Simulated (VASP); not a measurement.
# HgTe (P1) in VASP: single point with PBEsol

Aim: the single point of HgTe with PBEsol.

Everything below comes from runs of VASP 6.6.1. Logs are shortened: lines on timing, memory, paths and dates and some standing lists are left out, and cuts for length are marked.

## 1. The cell of the first run

The typed cell holds 16 atoms: a = 9.303 Å, b = 9.303 Å, c = 9.303 Å, α = 60.00°, β = 60.00°, γ = 60.00°.

## 2. Single point, PBEsol

Contents of INCAR:

```
SYSTEM = HgTe
PREC = Accurate
ENCUT = 520
EDIFF = 1E-6
ISMEAR = -1
SIGMA = 0.052
LREAL = Auto
LASPH = .True.
NELM = 60
ALGO = Normal
ISIF = 2
LWAVE = .False.
LCHARG = .True.
GGA = PS
LELF = .True.
LVHAR = .True.
NBANDS = 86
```

Contents of KPOINTS:

```
Automatic mesh
0
Gamma
  2 2 2
  0 0 0
```

Contents of POSCAR:

```
HgTe
1.0
    0.0000000000      6.5783945715      6.5783945715
    6.5783945715      0.0000000000      6.5783945715
    6.5783945715      6.5783945715      0.0000000000
Hg Te
8 8
Direct
    0.0064182833     -0.0018518196      0.0006492466
   -0.0083727115     -0.0212208311      0.5136646887
    0.0011416919      0.4906365018      0.0184215919
   -0.0026740567      0.4955538870      0.4945214162
    0.5115694207     -0.0022427204      0.0150587653
    0.4940801231      0.0198583406      0.4846598916
    0.4906591517      0.5073595790     -0.0018236212
    0.5141943773      0.5071837002      0.4902810959
    0.1189282570      0.1191473074      0.1450267219
    0.1307021023      0.1258419499      0.6139327698
    0.1150030591      0.6393983295      0.1192747701
    0.1330256175      0.6147159396      0.6262272588
    0.6526993712      0.0995996809      0.1262507122
    0.6024092135      0.1348475666      0.6216370051
    0.6149936669      0.6447969872      0.1028709957
    0.6212090132      0.6290773463      0.6205184191
```

Potentials or basis: VASP PAW PBE potentials, release 64 (Hg, Te).

Run with:

```sh
> cat potpaw_PBE.64/Hg/POTCAR potpaw_PBE.64/Te/POTCAR > POTCAR
> mpirun -np 1 vasp_std > vasp.out
```

OUTCAR:

```text
SYSTEM = HgTe
   PREC = Accurate
   ENCUT = 520
   EDIFF = 1E-6
   ISMEAR = -1
   LREAL = Auto
   LASPH = .True.
   NELM = 60
   ISIF = 2
   GGA = PS

 ion  position               nearest neighbor table
   1  0.006  0.998  0.001-  13 2.69  11 2.73   9 2.87  10 2.94
   2  0.992  0.979  0.514-  12 2.77   9 2.81  10 2.94  14 2.97
   3  0.001  0.491  0.018-  11 2.77   9 2.82  15 2.95  12 2.98
   4  0.997  0.496  0.495-  10 2.81  11 2.85  16 2.86  12 2.94
   5  0.512  0.998  0.015-  13 2.70  15 2.71   9 2.98  14 3.01
   6  0.494  0.020  0.485-  14 2.74  13 2.75  10 2.76  16 2.97
[... 8 lines left out ...]
  15  0.615  0.645  0.103-   5 2.71   7 2.79   8 2.95   3 2.95
  16  0.621  0.629  0.621-   8 2.73   4 2.86   7 2.87   6 2.97

  LATTYP: Found a face centered cubic cell.
 ALAT       =    13.1567891430

  Lattice vectors:

 A1 = (   0.0000000000,   6.5783945715,   6.5783945715)
 A2 = (   6.5783945715,   0.0000000000,   6.5783945715)
 A3 = (   6.5783945715,   6.5783945715,   0.0000000000)

Analysis of symmetry for initial positions (statically):
=====================================================================
 Subroutine PRICEL returns:
 Original cell was already a primitive cell.

 Routine SETGRP: Setting up the symmetry group for a
 face centered cubic supercell.

 Subroutine GETGRP returns: Found  1 space group operations
 (whereof  1 operations were pure point group operations)
 out of a pool of 48 trial point group operations.

The static configuration has the point symmetry C_1 .

Analysis of symmetry for dynamics (positions and initial velocities):
=====================================================================
 Subroutine PRICEL returns:
 Original cell was already a primitive cell.

 Routine SETGRP: Setting up the symmetry group for a
 face centered cubic supercell.

 Subroutine GETGRP returns: Found  1 space group operations
 (whereof  1 operations were pure point group operations)
 out of a pool of 48 trial point group operations.

The dynamic configuration has the point symmetry C_1 .

 Subroutine INISYM returns: Found  1 space group operations
 (whereof  1 operations are pure point group operations),
 and found     1 'primitive' translations

----------------------------------------------------------------------------------------

                                     Primitive cell

  volume of cell :     569.3637

[... 104 lines left out ...]
   NFREE  =      0    steps in history (QN), initial steepest desc. (CG)
   ISIF   =      2    stress and relaxation
   ISYM   =      2    0-nonsym 1-usesym 2-fastsym
   POTIM  = 0.5000    time-step for ionic-motion
   TEBEG  =    0.0;   TEEND  =   0.0 temperature during run
   PSTRESS=    0.0 pullay stress
   NELECT =     144.0000    total number of electrons
   NUPDOWN=      -1.0000    fix difference up-down
   EMIN   =  10.00;   EMAX   =-10.00  energy-range for DOS
   EFERMI =   0.00;   METHOD = LEGACY
   ISMEAR =    -1;   SIGMA  =   0.05  broadening in eV -4-tet -1-fermi 0-gaus
   EFERMI_NEDOS =   21; number of points for ismear=-14 and -15
   IALGO  =     38    algorithm
   IMIX   =      4    mixing-type and parameters
     AMIX     =   0.40;   BMIX     =  1.00
     AMIX_MAG =   1.60;   BMIX_MAG =  1.00
  volume/ion in A,a.u.               =      35.59       240.14
  Fermi-wavevector in a.u.,A,eV,Ry     =   1.035299  1.956431 14.583320  1.071844
  Thomas-Fermi vector in A             =   2.169635
   LORBIT       =      0    0 simple, 1 ext, 2 COOP (PROOUT), +10 PAW based schemes
   GGA     = PS    functional components
   LHFCALC =     F    Hartree Fock is set to
   AEXX    =    0.0000 exact exchange contribution
   IVDW    =     0    specifies the selected vdW correction
   LEPSILON=     F    determine dielectric tensor
   LRPA    =     F    only Hartree local field effects (RPA)
 non-spin polarized calculation
  energy-cutoff  :      520.00
  volume of cell :      569.36
 maximum number of plane-waves:     15364
 NGX is ok and might be reduce to    70
   NGX = 35   NGY = 35   NGZ = 35

 number of electron     144.0000002 magnetization

 Free energy of the ion-electron system (eV)
  ---------------------------------------------------
  ext. energy  EPLUGINS =         0.00000000
  ---------------------------------------------------
  free energy    TOTEN  =       -33.66504980 eV

  energy without entropy =      -33.64185614  energy(sigma->0) =      -33.65345297

 E-fermi :   2.4566     XC(G=0):  -8.6855

 val. band max:        2.4453364425   @ k =   0.0000   0.0000   0.0000
 cond. band min:       2.9727744011   @ k =   0.0000   0.0000   0.0000
 fundamental gap:      0.5274379586
 Fermi energy:         2.4565879793

 k-point     1 :       0.0000    0.0000    0.0000
  band No.  band energies     occupation
      1      -9.3380      2.00000
      2      -8.9457      2.00000
      3      -8.8055      2.00000
      4      -8.7156      2.00000
      5      -8.6627      2.00000
      6      -8.5056      2.00000
[... 685 lines left out ...]
     83       6.8086      0.00000
     84       6.9248      0.00000
 [bands above 84 left out]

------------------------ aborting loop because EDIFF is reached ----------------------------------------

  FORCE on cell =-STRESS in cart. coord.  units (eV):
  Direction    XX          YY          ZZ          XY          YZ          ZX
  --------------------------------------------------------------------------------------
  -------------------------------------------------------------------------------------
  Total       -0.6967489     -1.7200161     -0.3574779      0.0264304      0.9619403      1.9380114
  in kB       -1.9606367     -4.8400888     -1.0059352      0.0743745      2.7068796      5.4535232
  external PRESSURE =      -2.6022202 kB  Pullay stress =       0.0000000 kB

 VOLUME and BASIS-vectors are now :
 -----------------------------------------------------------------------------
  energy-cutoff  :      520.00
  volume of cell :      569.36
      direct lattice vectors                 reciprocal lattice vectors
     0.000000000  6.578394571  6.578394571    -0.076006386  0.076006386  0.076006386
     6.578394571  0.000000000  6.578394571     0.076006386 -0.076006386  0.076006386
     6.578394571  6.578394571  0.000000000     0.076006386  0.076006386 -0.076006386

 POSITION                                       TOTAL-FORCE (eV/Angst)
 -----------------------------------------------------------------------------------
      6.57048      0.04649      6.60843        -0.163994      0.085169      0.995150
      9.81788      9.90240     12.96211         0.349921     -0.095812     -0.124295
      3.34879      0.12869      3.23511        -0.235614     -0.447079     -0.124828
      6.51311      9.81396      9.82075         0.246577      0.122299      0.110870
      6.66270      3.46437      9.92895         0.016662     -0.905449     -0.043139
      3.31892      6.43854      3.38089        -0.139460      0.233557     -0.329543
[... 8 lines left out ...]
      4.91845      4.72240      8.28740        -0.323277      0.931545     -0.372677
      8.22033      8.16857      8.22488         0.204694      0.214615      0.268034
 -----------------------------------------------------------------------------------
    total drift:                                0.001479     -0.001388      0.002797

  FREE ENERGIE OF THE ION-ELECTRON SYSTEM (eV)
  ---------------------------------------------------
  free  energy   TOTEN  =       -33.6650497977 eV

  energy  without entropy=      -33.6418561446  energy(sigma->0) =      -33.65345297
```

It took 15 min on 1 thread of Intel Xeon Platinum 8259CL at 2.50GHz (Skylake/Cascade Lake), shared host; peak memory 0.79 GiB.

What came out:

- Free energy: -33.6650 eV
- Pressure: -0.3 GPa
- Largest force: 1.330 eV/Å
- Band gap on the k mesh: zero (filled and empty bands touch)

Forces on the atoms (eV/Å):
```
Hg  -0.164  0.085  0.995
Hg   0.350 -0.096 -0.124
Hg  -0.236 -0.447 -0.125
Hg   0.247  0.122  0.111
Hg   0.017 -0.905 -0.043
Hg  -0.139  0.234 -0.330
Hg  -0.304 -0.003 -0.194
Hg  -0.279 -0.380 -0.163
Te  -0.323 -0.160  0.373
Te   0.209 -0.109 -0.528
Te  -0.388  0.643 -0.225
Te   0.015  0.009 -0.345
Te   0.915 -0.914  0.310
Te   0.200  0.775  0.393
Te  -0.323  0.932 -0.373
Te   0.205  0.215  0.268
```

Stress tensor (GPa, compression positive):
```
-0.20  0.01  0.55
 0.01 -0.48  0.27
 0.55  0.27 -0.10
```

Caveat: the k points lie up to 0.41 Å⁻¹ apart; the atoms stand as in a frame of molecular dynamics; semilocal functionals underestimate gaps, and a narrow one can read as zero; the PAW data sets were made with another functional, which shifts forces and pressure a little; spin-orbit coupling is left out, which moves the levels of the heavy elements.

The gap in the log of VASP goes by the Fermi energy; the results here count the filled bands.